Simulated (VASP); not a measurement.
# SrAg5 (P6/mmm) in VASP: notebook

Runs on SrAg5. Level: r2SCAN. Tasks: single point.

All numbers are computed with VASP 6.6.1; they aren't measurements. Logs are shortened: lines on timing, memory, paths and dates and some standing lists are left out, and cuts for length are marked.

**1. The cell of the first run**

It takes space group P6/mmm (No. 191, hexagonal). The conventional cell has a = 4.864 Å, b = 4.864 Å, c = 4.141 Å, α = 90.00°, β = 90.00°, γ = 120.00°. Sr (site symmetry 6/mmm) has 18 Ag at 2.81 to 3.19 Å within 3.7 Å. Within 3.3 Å of Ag (site symmetry -6m2) lie 9 Ag at 2.50 to 2.81 Å and 3 Sr at 2.81 Å. Ag (site symmetry mmm) has 8 Ag at 2.43 to 2.50 Å and 4 Sr at 3.19 Å within 3.2 Å.

**2. Single point, r2SCAN**

POSCAR

```
SrAg5
1.0
    4.8643571296      0.0000000000      0.0000000000
   -2.4321785648      4.2126568473      0.0000000000
    0.0000000000      0.0000000000      4.1414372570
Sr Ag
1 5
Direct
    0.0000000000      0.0000000000      0.0000000000
    0.3333333333      0.6666666667      0.0000000000
    0.6666666667      0.3333333333      0.0000000000
    0.5000000000      0.0000000000      0.5000000000
    0.5000000000      0.5000000000      0.5000000000
    0.0000000000      0.5000000000      0.5000000000
```

INCAR.step1

```
SYSTEM = SrAg5
ALGO     = Normal         ! electronic algorithm
EDIFF    = 1E-4           ! SCF threshold, eV
ENCUT    = 520            ! plane-wave cutoff, eV
GGA      = PE             ! functional
ISMEAR   = 0              ! smearing method
LASPH    = .True.         ! aspherical terms in the spheres
LCHARG   = .False.        ! write CHGCAR
LREAL    = .False.        ! projectors in reciprocal space
LWAVE    = .True.         ! write WAVECAR
NBANDS   = 42             ! bands
NELM     = 100            ! most SCF steps
PREC     = Accurate       ! precision mode
SIGMA    = 0.1            ! smearing width, eV
```

INCAR.step2

```
SYSTEM = SrAg5
ALGO     = Normal         ! electronic algorithm
EDIFF    = 1E-6           ! SCF threshold, eV
ENCUT    = 520            ! plane-wave cutoff, eV
ISIF     = 2              ! what is computed and relaxed
ISMEAR   = 0              ! smearing method
ISTART   = 1            
LASPH    = .True.         ! aspherical terms in the spheres
LCHARG   = .False.        ! write CHGCAR
LMIXTAU  = .True.       
LREAL    = .False.        ! projectors in reciprocal space
LWAVE    = .False.        ! write WAVECAR
METAGGA  = R2SCAN         ! meta-GGA
NBANDS   = 42             ! bands
NELM     = 100            ! most SCF steps
PREC     = Accurate       ! precision mode
SIGMA    = 0.1            ! smearing width, eV
```

KPOINTS

```
k-points
0
Gamma
  12 12 8
  0 0 0
```

Potentials or basis: VASP PAW PBE potentials, release 64 (Sr_sv, Ag).

Run with:

```sh
cat potpaw_PBE.64/Sr_sv/POTCAR potpaw_PBE.64/Ag/POTCAR > POTCAR
cp INCAR.step1 INCAR
mpirun -np 1 vasp_std > vasp.out
cp INCAR.step2 INCAR
mpirun -np 1 vasp_std > vasp.out
```

OUTCAR:

```text
SYSTEM = SrAg5
   EDIFF = 1E-6
   ENCUT = 520
   ISIF = 2
   ISMEAR = 0
   ISTART = 1
   LASPH = .True.
   LREAL = .False.
   METAGGA = R2SCAN
   NELM = 100
   PREC = Accurate

 ion  position               nearest neighbor table
   1  0.000  0.000  0.000-   2 2.81   3 2.81   2 2.81   3 2.81   3 2.81   2 2.81   5 3.19   6 3.19
                             5 3.19   6 3.19   6 3.19   6 3.19   5 3.19   5 3.19   4 3.19   4 3.19
   2  0.333  0.667  0.000-   4 2.50   4 2.50   6 2.50   6 2.50   5 2.50   5 2.50   3 2.81   1 2.81
                             3 2.81   1 2.81   1 2.81   3 2.81
   3  0.667  0.333  0.000-   4 2.50   4 2.50   6 2.50   6 2.50   5 2.50   5 2.50   2 2.81   1 2.81
                             2 2.81   1 2.81   1 2.81   2 2.81
   4  0.500  0.000  0.500-   5 2.43   6 2.43   5 2.43   6 2.43   2 2.50   3 2.50   2 2.50   3 2.50
                             1 3.19   1 3.19   1 3.19   1 3.19
   5  0.500  0.500  0.500-   4 2.43   4 2.43   6 2.43   6 2.43   2 2.50   3 2.50   2 2.50   3 2.50
                             1 3.19   1 3.19   1 3.19   1 3.19
   6  0.000  0.500  0.500-   4 2.43   4 2.43   5 2.43   5 2.43   2 2.50   3 2.50   2 2.50   3 2.50
                             1 3.19   1 3.19   1 3.19   1 3.19

  LATTYP: Found a hexagonal cell.
 ALAT       =     4.8643571296
 C/A-ratio  =     0.8513842933

  Lattice vectors:

 A1 = (   4.8643571296,   0.0000000000,   0.0000000000)
 A2 = (  -2.4321785648,   4.2126568473,   0.0000000000)
 A3 = (   0.0000000000,   0.0000000000,   4.1414372570)

Analysis of symmetry for initial positions (statically):
=====================================================================
 Subroutine PRICEL returns:
 Original cell was already a primitive cell.

 Routine SETGRP: Setting up the symmetry group for a
 hexagonal supercell.

 Subroutine GETGRP returns: Found 24 space group operations
 (whereof 24 operations were pure point group operations)
 out of a pool of 24 trial point group operations.

The static configuration has the point symmetry D_6h.

Analysis of symmetry for dynamics (positions and initial velocities):
=====================================================================
 Subroutine PRICEL returns:
 Original cell was already a primitive cell.

 Routine SETGRP: Setting up the symmetry group for a
 hexagonal supercell.

 Subroutine GETGRP returns: Found 24 space group operations
 (whereof 24 operations were pure point group operations)
 out of a pool of 24 trial point group operations.

The dynamic configuration has the point symmetry D_6h.

 Subroutine INISYM returns: Found 24 space group operations
 (whereof 24 operations are pure point group operations),
 and found     1 'primitive' translations

----------------------------------------------------------------------------------------

                                     Primitive cell

  volume of cell :      84.8658

  direct lattice vectors                    reciprocal lattice vectors
     4.864357130  0.000000000  0.000000000     0.205577011  0.118689943  0.000000000
    -2.432178565  4.212656847  0.000000000     0.000000000  0.237379885  0.000000000
     0.000000000  0.000000000  4.141437257     0.000000000  0.000000000  0.241462067

  length of vectors
     4.864357130  4.864357130  4.141437257     0.237379885  0.237379885  0.241462067

  position of ions in fractional coordinates (direct lattice)
     0.000000000  0.000000000  0.000000000
     0.333333333  0.666666667  0.000000000
     0.666666667  0.333333333  0.000000000
     0.500000000  0.000000000  0.500000000
     0.500000000  0.500000000  0.500000000
     0.000000000  0.500000000  0.500000000

  ion indices of the primitive-cell ions
   primitive index   ion index
                 1           1
                 2           2
                 3           3
                 4           4
                 5           5
                 6           6

----------------------------------------------------------------------------------------

 KPOINTS: k-points

Automatic generation of k-mesh.
 Grid dimensions read from file:
 generate k-points for:   12   12    8

 Generating k-lattice:

  Cartesian coordinates                     Fractional coordinates (reciprocal lattice)
     0.017131418  0.009890829  0.000000000     0.083333333  0.000000000  0.000000000
     0.000000000  0.019781657  0.000000000     0.000000000  0.083333333  0.000000000
     0.000000000  0.000000000  0.030182758     0.000000000  0.000000000  0.125000000

  Length of vectors
     0.019781657  0.019781657  0.030182758

  Shift w.r.t. Gamma in fractional coordinates (k-lattice)
     0.000000000  0.000000000  0.000000000

 Subroutine IBZKPT returns following result:
 ===========================================

 Found     95 irreducible k-points:

 Following reciprocal coordinates:
            Coordinates               Weight
  0.000000  0.000000  0.000000      1.000000
  0.083333 -0.000000  0.000000      6.000000
  0.166667  0.000000  0.000000      6.000000
  0.250000 -0.000000  0.000000      6.000000
  0.333333 -0.000000  0.000000      6.000000
  0.416667  0.000000  0.000000      6.000000
[... 16 lines left out ...]
  0.250000 -0.000000  0.125000     12.000000
  0.333333 -0.000000  0.125000     12.000000
 [... further k-points ...]
   k-points           NKPTS =     95   k-points in BZ     NKDIM =     95   number of bands    NBANDS=     42
   number of dos      NEDOS =    301   number of ions     NIONS =      6
   total plane-waves  NPLWV =  41472
   dimension x,y,z NGX =    36 NGY =   36 NGZ =   32
   dimension x,y,z NGXF=    72 NGYF=   72 NGZF=   64
   ions per type =               1   5
   NGX,Y,Z   is equivalent  to a cutoff of  12.30, 12.30, 12.85 a.u.
   NGXF,Y,Z  is equivalent  to a cutoff of  24.61, 24.61, 25.69 a.u.
 SYSTEM =  SrAg5
   PREC   = accura    normal or accurate (medium, high low for compatibility)
   ISTART =      1    job   : 0-new  1-cont  2-samecut
   ICHARG =      0    charge: 1-file 2-atom 10-const
   ISPIN  =      1    spin polarized calculation?
   LNONCOLLINEAR =      F non collinear calculations
   LSORBIT =      F    spin-orbit coupling
   LASPH  =      T    aspherical Exc in radial PAW
   ENCUT  =  520.0 eV  38.22 Ry    6.18 a.u.   9.04  9.04  7.70*2*pi/ulx,y,z
   NELM   =    100;   NELMIN=  2; NELMDL=  0     # of ELM steps
   EDIFF  = 0.1E-05   stopping-criterion for ELM
   LREAL  =      F    real-space projection
[... 7 lines left out ...]
   TEBEG  =    0.0;   TEEND  =   0.0 temperature during run
   PSTRESS=    0.0 pullay stress
   NELECT =      65.0000    total number of electrons
   NUPDOWN=      -1.0000    fix difference up-down
   EMIN   =  10.00;   EMAX   =-10.00  energy-range for DOS
   EFERMI =   0.00;   METHOD = LEGACY
   ISMEAR =     0;   SIGMA  =   0.10  broadening in eV -4-tet -1-fermi 0-gaus
   EFERMI_NEDOS =   21; number of points for ismear=-14 and -15
   IALGO  =     38    algorithm
   IMIX   =      4    mixing-type and parameters
     AMIX     =   0.40;   BMIX     =  1.00
     AMIX_MAG =   1.60;   BMIX_MAG =  1.00
  volume/ion in A,a.u.               =      14.14        95.45
  Fermi-wavevector in a.u.,A,eV,Ry     =   1.497850  2.830527 30.525426  2.243556
  Thomas-Fermi vector in A             =   2.609685
   LORBIT       =      0    0 simple, 1 ext, 2 COOP (PROOUT), +10 PAW based schemes
   METAGGA = R2SCAN    functional components
   LHFCALC =     F    Hartree Fock is set to
   AEXX    =    0.0000 exact exchange contribution
   IVDW    =     0    specifies the selected vdW correction
   LEPSILON=     F    determine dielectric tensor
   LRPA    =     F    only Hartree local field effects (RPA)
 non-spin polarized calculation
 Gauss-broadening in eV      SIGMA  =   0.10
  energy-cutoff  :      520.00
  volume of cell :       84.87
 maximum number of plane-waves:      2308
   NGX = 19   NGY = 19   NGZ = 15

 number of electron      65.0000028 magnetization

 Free energy of the ion-electron system (eV)
  ---------------------------------------------------
  ext. energy  EPLUGINS =         0.00000000
  ---------------------------------------------------
  free energy    TOTEN  =      -114.71221726 eV

  energy without entropy =     -114.70269482  energy(sigma->0) =     -114.70745604

 E-fermi :  12.0088     XC(G=0): -14.1942

 val. band max:       11.9938434675   @ k =   0.1667   0.0000   0.3750
 cond. band min:      12.0252814527   @ k =   0.1667   0.0833   0.3750
 fundamental gap:      0.0314379852
 Fermi energy:        12.0087759698

 k-point     1 :       0.0000    0.0000    0.0000
  band No.  band energies     occupation
      1     -24.7113      2.00000
      2      -6.5750      2.00000
      3      -6.5750      2.00000
      4      -6.2127      2.00000
      5       0.6233      2.00000
      6       2.5088      2.00000
[... 34 lines left out ...]
     41      21.5858      0.00000
     42      21.5858      0.00000

 k-point     2 :       0.0833   -0.0000    0.0000
  band No.  band energies     occupation
      1     -24.7108      2.00000
      2      -6.5839      2.00000
      3      -6.5737      2.00000
      4      -6.2148      2.00000
      5       0.6853      2.00000
      6       2.5834      2.00000
[... 34 lines left out ...]
     41      21.2935      0.00000
     42      21.5844      0.00000

 k-point     3 :       0.1667    0.0000    0.0000
  band No.  band energies     occupation
      1     -24.7095      2.00000
      2      -6.6075      2.00000
      3      -6.5703      2.00000
      4      -6.2204      2.00000
      5       0.8642      2.00000
      6       2.7866      2.00000
[... 34 lines left out ...]
     41      21.2590      0.00000
     42      21.5012      0.00000

 k-point     4 :       0.2500   -0.0000    0.0000
  band No.  band energies     occupation
      1     -24.7078      2.00000
      2      -6.6376      2.00000
      3      -6.5656      2.00000
      4      -6.2282      2.00000
      5       1.1374      2.00000
      6       3.0120      2.00000
[... 844 lines left out ...]
     41      21.3886      0.00000
     42      21.3892      0.00000

 k-point    23 :       0.2500   -0.0000    0.1250
  band No.  band energies     occupation
      1     -24.7063      2.00000
      2      -6.6340      2.00000
      3      -6.5657      2.00000
      4      -6.2614      2.00000
      5       1.2471      2.00000
      6       2.6768      2.00000
[... 34 lines left out ...]
     41      20.6532      0.00000
     42      21.3067      0.00000

 k-point    24 :       0.3333   -0.0000    0.1250
  band No.  band energies     occupation
      1     -24.7047      2.00000
      2      -6.6590      2.00000
      3      -6.5600      2.00000
      4      -6.2665      2.00000
      5       1.5578      2.00000
      6       2.6782      2.00000
[... 34 lines left out ...]
     41      20.6600      0.00000
     42      20.8557      0.00000

 [... further k-points ...]

------------------------ aborting loop because EDIFF is reached ----------------------------------------

  FORCE on cell =-STRESS in cart. coord.  units (eV):
  Direction    XX          YY          ZZ          XY          YZ          ZX
  --------------------------------------------------------------------------------------
  -------------------------------------------------------------------------------------
  Total       48.3608438     48.3608438     48.3394959      0.0000000     -0.0000000      0.0000000
  in kB      913.0022126    913.0022126    912.5991853      0.0000000     -0.0000000      0.0000000
  external PRESSURE =     912.8678702 kB  Pullay stress =       0.0000000 kB

 VOLUME and BASIS-vectors are now :
 -----------------------------------------------------------------------------
  energy-cutoff  :      520.00
  volume of cell :       84.87
      direct lattice vectors                 reciprocal lattice vectors
     4.864357130  0.000000000  0.000000000     0.205577011  0.118689943  0.000000000
    -2.432178565  4.212656847  0.000000000     0.000000000  0.237379885  0.000000000
     0.000000000  0.000000000  4.141437257     0.000000000  0.000000000  0.241462067

 POSITION                                       TOTAL-FORCE (eV/Angst)
 -----------------------------------------------------------------------------------
      0.00000      0.00000      0.00000        -0.000000      0.000000      0.000000
     -0.00000      2.80844      0.00000         0.000000     -0.000000      0.000000
      2.43218      1.40422      0.00000        -0.000000      0.000000     -0.000000
      2.43218      0.00000      2.07072        -0.000000      0.000000      0.000000
      1.21609      2.10633      2.07072        -0.000000      0.000000      0.000000
     -1.21609      2.10633      2.07072        -0.000000      0.000000      0.000000
 -----------------------------------------------------------------------------------
    total drift:                                0.000000      0.000000      0.000000

  FREE ENERGIE OF THE ION-ELECTRON SYSTEM (eV)
  ---------------------------------------------------
  free  energy   TOTEN  =      -114.7122172622 eV

  energy  without entropy=     -114.7026948249  energy(sigma->0) =     -114.70745604
```

It took 11 min on 1 thread of AMD EPYC 7R13 (Zen 3), shared host; peak memory 0.36 GiB.

What came out:

| Item | Value |
| --- | --- |
| Free energy | -114.7122 eV |
| Pressure | 91.3 GPa |
| Band gap on the k mesh | zero (an odd number of electrons rules out a gap without spin polarisation) |

Levels at points of the mesh, in eV from the Fermi level:
| k point | band 28 | band 29 | band 30 | band 31 | band 32 | band 33 | band 34 | band 35 | band 36 | band 37 |
| --- | --- | --- | --- | --- | --- | --- | --- | --- | --- | --- |
| (0.00, 0.00, 0.00) | -3.65 | -3.65 | -3.02 | -0.09 | 0.18 | 0.81 | 0.81 | 2.00 | 2.00 | 2.14 |
| (0.50, 0.00, 0.00) | -5.14 | -5.04 | -4.64 | -3.62 | -0.71 | 0.91 | 1.34 | 3.03 | 3.56 | 4.82 |
| (0.00, 0.00, 0.50) | -4.32 | -3.42 | -3.42 | -3.02 | -0.64 | -0.64 | 0.08 | 0.48 | 0.48 | 5.71 |
| (0.50, 0.00, 0.50) | -4.77 | -4.36 | -3.37 | -2.68 | -2.44 | -1.75 | 1.71 | 1.80 | 1.87 | 4.46 |

Caveat: the cell stands under pressure; the PAW data sets were made with another functional, which shifts forces and pressure a little.

(Continued in part 2 of 2.)

The gap in the log of VASP goes by the Fermi energy; the results here count the filled bands.